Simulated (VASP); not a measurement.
Shape and ions are relaxed at each volume.

Energy against volume of Tl (hcp). Level of theory: rev-vdW-DF2, VASP's PBE PAW potentials (set 64) (plane waves; VASP 6.6.1).

```json
[
 {"V (Å³/atom)": "28.212", "E (eV/atom)": "0.50411"},
 {"V (Å³/atom)": "29.112", "E (eV/atom)": "0.49427"},
 {"V (Å³/atom)": "30.013", "E (eV/atom)": "0.49089"},
 {"V (Å³/atom)": "30.913", "E (eV/atom)": "0.49289"},
 {"V (Å³/atom)": "31.814", "E (eV/atom)": "0.49931"}
]
```

Fit a third-order Birch-Murnaghan equation of state.

| Property | Value |
|---|---|
| volume per atom | 30.10 Å³/atom |
| bulk modulus | 312 kbar |
| pressure derivative of the bulk modulus | 5.28 |

Measured: bulk modulus 37.4 GPa at 0 K (computed value off by -16.6 %), as given by K. Lejaeghere et al., Critical reviews in solid state and materials sciences/CRC critical reviews in solid state and materials sciences (2013), arXiv:1204.2733 [extrapolated to 0 K and zero-point effects removed (source: thermally corrected experimental values)].

The compound is Tl in the hcp structure. It was relaxed first, which changed the volume by +5 %.
